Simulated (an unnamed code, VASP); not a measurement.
# HfS2 in two plane-wave programs

One calculation is typed for both programs; each brings its own data sets. How far apart do they land? Of the first pair: The structure shown is the end of the unnamed-code relaxation below.

Calculated with the unnamed code; plane waves, with VASP 6.6.1 beside it; PBE.

## Step 1: The starting structure

Symmetry: P-3m1, No. 164, trigonal system. The conventional cell has a = 3.651 Å, b = 3.651 Å, c = 6.765 Å, α = 90.00°, β = 90.00°, γ = 120.00°. Hf has 6 S at 2.56 Å nearest. Nearest to S lie 3 Hf at 2.56 Å. Farther neighbours and most contacts between anions are not listed.

## Step 2: unnamed code: relaxation, PBE

The unnamed code runs on its PAW soft_1 files.

This run makes the geometry at which the two programs are then compared.

File input.yaml:

```yaml
crystal:
  lattice:
    - [3.6336088393, 0.0, 0.0]
    - [-1.8168044197, 3.1467975622, 0.0]
    - [0.0, 0.0, 6.8297034202]
  atoms:
    - { symbol: Hf, position: [0.0, 0.0, 0.0] }
    - { symbol: S, position: [0.6666666667, 0.3333333333, 0.7892674759] }
    - { symbol: S, position: [0.3333333333, 0.6666666667, 0.2107325241] }
kpoints:
  mp_grid: { grid: [9, 9, 4] }
hamiltonian:
  xc: pbe
  pseudopotentials: { kind: paw, paw: { folder: soft_1 } }
scf:
  occupations: { method: fixed }
output:
  forces: true
  stress: true
  eigenvalues: true
relax:
  adjacent_minimum: "off"
  f_tol: 0.001
  max_steps: 60
  cell: { stress_tol: 0.01, fix: [volume] }
```

On the command line:

```bash
> dft run input.yaml --threads 4 --pin off --max-ram 8192MiB --backend cpu --events-out ev --progress --plain --runs-dir out
```

Numbers of over 12 decimals in the logs are rounded to 6 here.

What it wrote:

```text
Engine: dft, x86_64-unknown-linux-gnu
Pseudopotentials: kind: paw
Pseudopotential: Hf, paw, valence charge 26, recommended cutoff 420 eV (normal), soft_1/Hf.paw
Pseudopotential: S, paw, valence charge 6, recommended cutoff 420 eV (normal), soft_1/S.paw
Functional definition: PBE
  parameter kappa = 0.804
  parameter beta = 0.066725
  exchange = pbe_x(kappa = kappa, mu = beta*pi^2/3)
  correlation = pbe_c(beta = beta)
Crystal: 3 atoms, lattice volume = 78.092 Å³
Basis set: ecut = 420 eV, 1499 PW (Γ), exchange–correlation on 50×50×96 points (8 copies of the dense FFT grid, shifted against one another)
Bands: 23, of which v1, the nominal top of the filled ones, is band 19 counted from 1 (18 counted from 0)
Symmetry: 12 space group operations
Space group: P-3m1 (ITA 164), of the structure as read, at distance tolerance 4.3e-5 Å
k-points: 43 of 324
Non-local potential: Hf, projectors of the file, l = 0: 3, l = 1: 2, l = 2: 2, l = 3: 3
Non-local potential: S, projectors of the file, l = 0: 2, l = 1: 2, l = 2: 1
PAW form: soft (Blöchl's): semilocal exchange-correlation on the pseudo side does not see the compensation charge
PAW one-centre angular grid: Hf, 590 points (default); XC on 64 Gauss nodes
PAW one-centre angular grid: S, 110 points (default); XC on 64 Gauss nodes
Initial density: superposition of atomic densities (chi_scale 0.1, normalization cell, long waves kept (reshape's long-wave potential 0.17 eV rms))
Initial wavefunctions: pseudopotential atomic-orbital guess
Functional: x = pbe(κ = 0.804, μ = 0.219515), c = pbe(β = 0.066725)
SCF iter   1: F=—  HF=-17532.575571 eV  |F-HF|=—  |Δ(HF+E_count)|=         —  Δρ=5.46e-2  dr2=6.93e0  ethr=3.10e-3  ⟨swp⟩=5.1  Hψ=3978  notcnv=0  defer=70
preconditioner: auto → Resta (q_TF=auto, 2.420 Å⁻¹)  ε∞=4.5  [insulator: Δε(μ)=0.887 eV  Ē_g=12.357 eV  n_scr=22 (ndim 8)  ℏωp=23.0 eV  f_vac=0.184  ε∞_Penn≈4.5]
SCF iter   2: F=—  HF=-17531.237504 eV  |F-HF|=—  |Δ(HF+E_count)|=    1.34e0  Δρ=2.18e-2  dr2=5.94e-1  ethr=3.10e-3  ⟨swp⟩=3.5  Hψ=2540  notcnv=0  defer=70
SCF iter   3: F=—  HF=-17531.074781 eV  |F-HF|=—  |Δ(HF+E_count)|=   1.63e-1  Δρ=1.09e-2  dr2=1.43e-1  ethr=1.56e-3  ⟨swp⟩=2.0  Hψ=1726  notcnv=0  defer=79
SCF iter   4: F=—  HF=-17531.048454 eV  |F-HF|=—  |Δ(HF+E_count)|=   2.63e-2  Δρ=4.96e-3  dr2=2.30e-2  ethr=3.76e-4  ⟨swp⟩=2.0  Hψ=1898  notcnv=0  defer=80
SCF iter   5: F=—  HF=-17531.048516 eV  |F-HF|=—  |Δ(HF+E_count)|=   6.13e-5  Δρ=1.72e-3  dr2=3.71e-3  ethr=6.05e-5  ⟨swp⟩=2.0  Hψ=1710  notcnv=0  defer=82
SCF iter   6: F=—  HF=-17531.050279 eV  |F-HF|=—  |Δ(HF+E_count)|=   1.76e-3  Δρ=4.93e-4  dr2=3.10e-4  ethr=9.77e-6  ⟨swp⟩=2.1  Hψ=1691  notcnv=0  defer=83
SCF iter   7: F=—  HF=-17531.050764 eV  |F-HF|=—  |Δ(HF+E_count)|=   4.85e-4  Δρ=1.11e-4  dr2=2.17e-5  ethr=8.17e-7  ⟨swp⟩=2.0  Hψ=1864  notcnv=0  defer=78
SCF iter   8: F=—  HF=-17531.050839 eV  |F-HF|=—  |Δ(HF+E_count)|=   7.48e-5  Δρ=3.08e-5  dr2=9.72e-7  ethr=5.71e-8  ⟨swp⟩=2.2  Hψ=1646  notcnv=0  defer=60
SCF iter   9: F=-17531.050841 eV  HF=-17531.050841 eV  |F-HF|=1.75e-7  |Δ(HF+E_count)|=   1.67e-6  Δρ=9.44e-6  dr2=8.81e-8  ethr=2.63e-10  ⟨swp⟩=9.3  Hψ=6549  notcnv=0
SCF 1 converged in 9 iterations: F = -17531.050841 eV  dr2 = 8.81e-8
  greatest PAW one-centre occupation: 0.999 electrons in one spin orbital (limit 2), on the Hf atom at site 0 (counted from 0), in its partial waves of l = 0
relax step   1: F+E_penalty+E_count = -17531.05084077 eV  Δ(F+E_penalty+E_count) = +0.000e0 eV  max|allowed force component| = 1.850e-1 eV/Å  Δτ_max = 0.0000 Å  P = +1.260 GPa  Ω = 78.092 Å³  fix = [volume]  reactions: volume +1.260 GPa  (9 SCF iters, dr2 threshold 1.00e-7 eV, accepted)
[...]
relax step   2: F+E_penalty+E_count = -17531.05251992 eV  Δ(F+E_penalty+E_count) = -1.679e-3 eV  max|allowed force component| = 1.743e-1 eV/Å  Δτ_max = 0.0345 Å  P = -0.544 GPa  Ω = 78.092 Å³  energy of the carried Pulay correction = -2.298e-18 eV  fix = [volume]  reactions: volume -0.544 GPa  (6 SCF iters, dr2 threshold 3.00e-7 eV, accepted)
[...]
relax step   3: F+E_penalty+E_count = -17531.05532074 eV  Δ(F+E_penalty+E_count) = -2.801e-3 eV  max|allowed force component| = 5.891e-3 eV/Å  Δτ_max = 0.0128 Å  P = +0.032 GPa  Ω = 78.092 Å³  energy of the carried Pulay correction = -9.191e-18 eV  fix = [volume]  reactions: volume +0.032 GPa  (5 SCF iters, dr2 threshold 3.00e-7 eV, accepted)
[...]
relax step   4: F+E_penalty+E_count = -17531.05532708 eV  Δ(F+E_penalty+E_count) = -6.345e-6 eV  max|allowed force component| = 1.005e-4 eV/Å  Δτ_max = 0.0003 Å  P = +0.041 GPa  Ω = 78.092 Å³  energy of the carried Pulay correction = -2.298e-18 eV  fix = [volume]  reactions: volume +0.041 GPa  (5 SCF iters, dr2 threshold 2.31e-9 eV, accepted)
[...]
relax step   5: F+E_penalty+E_count = -17531.05532078 eV  Δ(F+E_penalty+E_count) = +6.306e-6 eV  max|allowed force component| = 7.651e-5 eV/Å  Δτ_max = 0.0000 Å  P = +0.040 GPa  Ω = 78.092 Å³  fix = [volume]  reactions: volume +0.040 GPa  stress off target by 5.13e-3 GPa on what of the cell is left free  SCF on the basis re-selected at this cell (its energy is not comparable with the rows above)  (8 SCF iters)
basis re-selected at this cell: Δ(F+E_penalty+E_count) = +6.306e-6 eV, ΔP = -0.001 GPa vs the last step (what re-selecting the basis moved, of the pressure what is left beyond the Pulay correction that the steps carried, after the strain that the cell walked since its last selection, with what the two solves' SCF thresholds leave and, on support functions, any second-order correction that the steps lacked; it is no m [...]
SCF converged after 8 iterations
Free energy (F): -17531.055321 eV
Harris-Foulkes:  -17531.055321 eV  (|F-HF|=0.00e0)
Internal energy: -17531.055321 eV  (E = F + TS)
E sigma→0 (E₀):  -17531.055321 eV
Fermi energy:    6.247897 eV
--- Per-component energies (eV) ---
  E_band       = -311.203610
  E_kinetic    = 614.967082
  E_local      = -10735.286935  (includes V_loc(G=0)·N_el)
  E_nonlocal   = 129.911262
  E_hartree    = 5088.270614
  E_xc         = -443.455696
  E_vxc        = -418.938084  (∫ρ·V_xc dr)
  E_paw        = -8914.589701  (= ΣΔE_a)
  E_vpaw       = -78.398271  (= ΣTr[D̂ρ^β])
  E_aug_tail   = 0.000080  (compensation charges beyond the density's cutoff)
  E_ewald      = -3270.872027
  E_smearing   = -0.000000  (= −TS)
  E_closure    = 0.000000  (closes the sum)
  Σ components = -17531.055321   (vs F -17531.055321, Δ=0.00e0)
--- Forces (eV/Å), atoms counted from 1 ---
  atom   1  Hf     0.00000000     0.00000000     0.00000000
  atom   2  S      0.00000000    -0.00000000    -0.00007651
  atom   3  S     -0.00000000     0.00000000     0.00007651
  max |Σ_I F_I| component: 9.25e-18 eV/Å
--- Stress (GPa, compression-positive) ---
        0.042855       0.000000       0.000000
        0.000000       0.042855      -0.000000
        0.000000      -0.000000       0.035166
  P = ⅓ Tr σ = 0.0403 GPa (0.403 kbar)
--- Band table (eV; the first three rows and the last of 43) ---
  k-point 0: bands = [... 15 lower, 3.6376, 5.8106, 6.2479, 6.2479, 8.3155, 8.3155, 8.9503, 11.4841]
  k-point 1: bands = [... 15 lower, 3.6403, 5.4229, 6.2375, 6.2375, 8.3120, 8.3120, 9.0817, 11.9386]
  k-point 2: bands = [... 15 lower, 3.6431, 5.0425, 6.2273, 6.2273, 8.3086, 8.3086, 9.1693, 11.9843]
  k-point 42: bands = [... 15 lower, 2.8408, 4.4303, 4.4691, 4.4691, 9.0543, 9.7825, 9.7825, 12.3018]
--- Relaxed structure (4 steps of the walk, 4 accepted, 1 SCFs on fresh bases) ---
  F+E_penalty+E_count = -17531.05532078 eV   max|allowed force component| = 7.651e-5 eV/Å   (the final SCF, on the basis selected at the relaxed cell)
  cell:  # Å, volume = 78.0924 Å³
    - [3.651001, 2.9005688681665947e-11, 0]
    - [-1.825501, 3.161860, 0]
    - [0, 0, 6.764789]
  atoms:
    - { symbol: Hf, position: [0, 0, 0] }
    - { symbol: S, position: [0.666667, 0.333333, 0.786128] }
    - { symbol: S, position: [0.333333, 0.666667, 0.213872] }
```

The job ended after 13 s (4 threads of AMD EPYC (Zen 3), shared host; peak memory 0.45 GiB).

## Step 3: VASP: single point, PBE, cell relaxed in part, pair 1

The same cell, functional and mesh now go to VASP, with its own data sets.

Lines of VASP's logs that name or quote its potential files are left out.

File INCAR:

```
SYSTEM = HfS2
PREC = Accurate
ENCUT = 500
EDIFF = 1E-06
NELM = 120
ISMEAR = 0
SIGMA = 0.01
LREAL = .FALSE.
ALGO = Normal
GGA = PE
NBANDS = 17
LASPH = .TRUE.
LORBIT = 11
LWAVE = .FALSE.
LCHARG = .FALSE.
ISIF = 2
GGA_COMPAT = .FALSE.
EFERMI = MIDGAP
KPAR = 2
```

File POSCAR:

```
HfS2
1.0
    3.6510010394      0.0000000000      0.0000000000
   -1.8255005197      3.1618596494      0.0000000000
    0.0000000000      0.0000000000      6.7647893629
Hf S
1 2
Direct
    0.0000000000      0.0000000000      0.0000000000
    0.6666666667      0.3333333333      0.7861282419
    0.3333333333      0.6666666667      0.2138717581
```

File KPOINTS:

```
Automatic mesh
0
Gamma
9 9 4
0 0 0
```

PAW data sets: Hf_pv and S (PBE family, release 64).

On the command line:

```bash
> mpirun -np 2 vasp_std
```

What it wrote:

```text
[banner, memory and clock lines left out]
running    2 mpi-ranks, on    1 nodes
 distrk:  each k-point on    1 cores,    2 groups
 distr:  one band on    1 cores,    1 groups

 POSCAR found type information on POSCAR HfS
 POSCAR found :  2 types and       3 ions
 LDA part: xc-table for (Slater+PW92), standard interpolation
 POSCAR, INCAR and KPOINTS ok, starting setup
 FFT: planning ... GRIDC
 FFT: planning ... GRID_SOFT
 FFT: planning ... GRID
 WAVECAR not read
 entering main loop
       N       E                     dE             d eps       ncg     rms          rms(c)
DAV:   1     0.933584238858E+02    0.93358E+02   -0.10625E+04  1470   0.109E+03
DAV:   2    -0.188153186504E+02   -0.11217E+03   -0.10923E+03  1918   0.234E+02
DAV:   3    -0.247340194062E+02   -0.59187E+01   -0.59028E+01  1907   0.480E+01
DAV:   4    -0.248187573682E+02   -0.84738E-01   -0.84679E-01  2049   0.661E+00
DAV:   5    -0.248207958598E+02   -0.20385E-02   -0.20380E-02  2029   0.946E-01    0.479E+01
DAV:   6    -0.230320436229E+02    0.17888E+01   -0.49536E+00  1712   0.107E+01    0.361E+01
DAV:   7    -0.229994527055E+02    0.32591E-01   -0.17699E+00  1960   0.764E+00    0.339E+00
DAV:   8    -0.229334796302E+02    0.65973E-01   -0.31829E-01  1726   0.315E+00    0.180E+00
DAV:   9    -0.229308289381E+02    0.26507E-02   -0.27459E-02  2012   0.102E+00    0.783E-01
DAV:  10    -0.229309703931E+02   -0.14145E-03   -0.33373E-03  1925   0.302E-01    0.339E-01
DAV:  11    -0.229310521108E+02   -0.81718E-04   -0.15251E-04  1810   0.870E-02    0.144E-01
DAV:  12    -0.229310620413E+02   -0.99305E-05   -0.33085E-05  1802   0.332E-02    0.403E-02
DAV:  13    -0.229310667644E+02   -0.47232E-05   -0.10965E-05  1661   0.195E-02    0.126E-02
DAV:  14    -0.229310673295E+02   -0.56506E-06   -0.13958E-06  1706   0.822E-03
   1 F= -.22931067E+02 E0= -.22931067E+02  d E =0.000000E+00
```

From OUTCAR (step 3):

```text
ion  position               nearest neighbor table
   1  0.000  0.000  0.000-   2 2.56   3 2.56   2 2.56   3 2.56   2 2.56   3 2.56
   2  0.667  0.333  0.786-   1 2.56   1 2.56   1 2.56
   3  0.333  0.667  0.214-   1 2.56   1 2.56   1 2.56

  LATTYP: Found a hexagonal cell.
 ALAT       =     3.6510010394
 C/A-ratio  =     1.8528587886

 Subroutine GETGRP returns: Found 12 space group operations
 (whereof 12 operations were pure point group operations)

The static configuration has the point symmetry D_3d.

 Found     43 irreducible k-points:

   k-points           NKPTS =     43   k-points in BZ     NKDIM =     43   number of bands    NBANDS=     17

   dimension x,y,z NGX =    28 NGY =   28 NGZ =   50
   dimension x,y,z NGXF=    56 NGYF=   56 NGZF=  100

   ENCUT  =  500.0 eV  36.75 Ry    6.06 a.u.   6.66  6.66 12.33*2*pi/ulx,y,z

   NELECT =      22.0000    total number of electrons

 k-points in reciprocal lattice and weights: Automatic mesh
   0.00000000  0.00000000  0.00000000       0.003
   0.11111111  0.00000000  0.00000000       0.019
   0.22222222 -0.00000000  0.00000000       0.019
   0.33333333  0.00000000  0.00000000       0.019
   0.44444444 -0.00000000  0.00000000       0.019
   0.11111111  0.11111111  0.00000000       0.019
   0.22222222  0.11111111  0.00000000       0.037
   0.33333333  0.11111111  0.00000000       0.037
   0.44444444  0.11111111  0.00000000       0.019
[...]
0.33333333  0.22222222  0.50000000       0.037
   0.33333333  0.33333333  0.50000000       0.006

 average (electrostatic) potential at core
       1 -40.6951       2 -88.5204       3 -88.5204

 E-fermi :   2.4415

 k-point     1 :       0.0000    0.0000    0.0000
  band No.  band energies     occupation
    ...
      7      -0.7783      2.00000
      8      -0.7783      2.00000
      9       1.3616      2.00000
     10       1.8019      2.00000
     11       1.8019      2.00000
     12       3.8872      0.00000
     13       3.8872      0.00000
     14       4.5128      0.00000
     15       7.0661      0.00000
     16       7.4691      0.00000
    ...

 k-point     2 :       0.1111    0.0000    0.0000
  band No.  band energies     occupation
    ...
      7      -1.0055      2.00000
      8      -0.7073      2.00000
      9       0.9865      2.00000
     10       1.4885      2.00000
     11       1.5293      2.00000
     12       3.8917      0.00000
     13       4.2857      0.00000
     14       4.7492      0.00000
     15       6.9621      0.00000
     16       7.4117      0.00000
    ...

 k-point     3 :       0.2222   -0.0000    0.0000
  band No.  band energies     occupation
    ...
      7      -1.3183      2.00000
      8      -0.5609      2.00000
      9      -0.3408      2.00000
     10       1.0094      2.00000
     11       1.5016      2.00000
     12       3.6166      0.00000
     13       4.9698      0.00000
     14       5.2451      0.00000
     15       6.9819      0.00000
     16       7.4562      0.00000
    ...

  Total       -0.2489335     -0.2489335     -0.1986262      0.0000000      0.0000000     -0.0000000
  in kB       -5.1072258     -5.1072258     -4.0751004      0.0000000      0.0000000     -0.0000000
  external PRESSURE =      -4.7631840 kB  Pullay stress =       0.0000000 kB

  energy-cutoff  :      500.00
  volume of cell :       78.09
      direct lattice vectors                 reciprocal lattice vectors
     3.651001039  0.000000000  0.000000000     0.273897484  0.158134786  0.000000000
    -1.825500520  3.161859649  0.000000000     0.000000000  0.316269573  0.000000000
     0.000000000  0.000000000  6.764789363     0.000000000  0.000000000  0.147824263

 POSITION                                       TOTAL-FORCE (eV/Angst)
 -----------------------------------------------------------------------------------
      0.00000      0.00000      0.00000         0.000000      0.000000      0.000000
      1.82550      1.05395      5.31799        -0.000000      0.000000      0.066926
     -0.00000      2.10791      1.44680         0.000000     -0.000000     -0.066926
 -----------------------------------------------------------------------------------
    total drift:                                0.000000      0.000000      0.000000

  FREE ENERGIE OF THE ION-ELECTRON SYSTEM (eV)
  ---------------------------------------------------
  free  energy   TOTEN  =       -22.9310673295 eV

  energy  without entropy=      -22.9310673295  energy(sigma->0) =      -22.93106733

 total charge
# of ion       s       p       d       tot
------------------------------------------
    1        0.308   6.512   1.409   8.230
    2        1.341   2.425   0.000   3.766
    3        1.341   2.425   0.000   3.766
--------------------------------------------------
tot          2.989  11.363   1.409  15.762

[... 3 further parts left out ...]
```

Harder data sets than Hf_pv exist (the GW ones), and pressures, volumes and forces can shift noticeably with them.

## Step 4: Comparison

Known differences besides the potentials themselves: fixed occupations in the unnamed code, narrow Gaussian smearing in VASP; the data sets hold 38 valence electrons in the unnamed code (on its PAW soft_1 files) and 22 in VASP; the cutoff is 420 eV in the unnamed code and 500 eV in VASP; the unnamed code's pressure holds a Pulay correction, VASP's none. Total energies have different zeros and are not compared.

Both answers:

| quantity | unnamed code | VASP | difference |
| --- | --- | --- | --- |
| pressure (GPa) | 0.04 | -0.48 | +0.52 |
| gap on the k mesh (eV) | 1.265 | 1.279 | -0.014 |

Forces (eV/Å; atoms numbered as in POSCAR):

| atom | unnamed code x, y, z | VASP x, y, z |
| --- | --- | --- |
| Hf1 | 0.000, 0.000, 0.000 | 0.000, 0.000, 0.000 |
| S2 | 0.000, 0.000, 0.000 | 0.000, 0.000, 0.067 |
| S3 | 0.000, 0.000, 0.000 | 0.000, 0.000, -0.067 |

The forces differ by 32 meV/Å r.m.s., where the r.m.s. force is 0.000 eV/Å in the unnamed code and 0.032 eV/Å in VASP: the atoms lie near their places of rest in the unnamed code, so a percentage would say little (all taken over all components). A gap on the mesh is an upper bound, since the band edges may lie between its points; neither run holds spin-orbit coupling, which can move the band edges of a compound of Hf.

## Step 5: unnamed code: relaxation, PBE

The two programs are compared at the cell with which this relaxation starts, whose forces are those of its first step. The cell compared in this pair holds 80.47 Å³, against 78.09 Å³ for the pair before.

The structure compared here is the start of the unnamed-code relaxation; VASP solves that cell, so the two are compared at the walk's first step.

Changes to input.yaml since step 2:

```diff
@@ -2,5 +2,5 @@
   lattice:
-    - [3.6336088393, 0.0, 0.0]
-    - [-1.8168044197, 3.1467975622, 0.0]
-    - [0.0, 0.0, 6.8297034202]
+    - [3.6701299682, 0.0, 0.0]
+    - [-1.8350649841, 3.1784257876, 0.0]
+    - [0.0, 0.0, 6.8983482552]
   atoms:
```

On the command line:

```bash
> dft run input.yaml --threads 4 --pin off --max-ram 8192MiB --backend cpu --events-out ev --progress --plain --runs-dir out
```

What it wrote:

```text
[...]
Crystal: 3 atoms, lattice volume = 80.471 Å³
Basis set: ecut = 420 eV, 1523 PW (Γ), exchange–correlation on 50×50×96 points (8 copies of the dense FFT grid, shifted against one another)
Bands: 23, of which v1, the nominal top of the filled ones, is band 19 counted from 1 (18 counted from 0)
Symmetry: 12 space group operations
[...]
k-points: 43 of 324
[...]
--- Relaxed structure (6 steps of the walk, 6 accepted, 1 SCFs on fresh bases) ---
[...]
cell:  # Å, volume = 80.4709 Å³
    - [3.652552, 0.0, 0.0]
    - [-1.826276, 3.163202, 0]
    - [0.0, 0, 6.964907]
  atoms:
    - { symbol: Hf, position: [0, 0, -3.352925293228304e-19] }
    - { symbol: S, position: [0.666667, 0.333333, 0.792340] }
    - { symbol: S, position: [0.333333, 0.666667, 0.207660] }
[key lines of the parts left out:]
SCF converged after 8 iterations
Free energy (F): -17531.055352 eV
Fermi energy:    5.870113 eV
P = ⅓ Tr σ = -0.0254 GPa (-0.254 kbar)
```

Run time: 15 s. Hardware: 4 threads of AMD EPYC (Zen 3), shared host; peak memory 0.46 GiB.

[end of part 1 of 2]

[Lines on the potential files, build, host, timing and source positions are cut from VASP's logs without a mark.]

[Logs are printed without paths, hosts, clocks, repeated set-up lines and the standing remarks that a program may print on its own settings, such as how far it seeks lower states.]

[Hosts, paths, dates, database ids (printed as entryN), source tags and the programs' standing remarks are cut or masked in the printed files.]

[VASP runs that did not converge can be left out without a line of their own.]
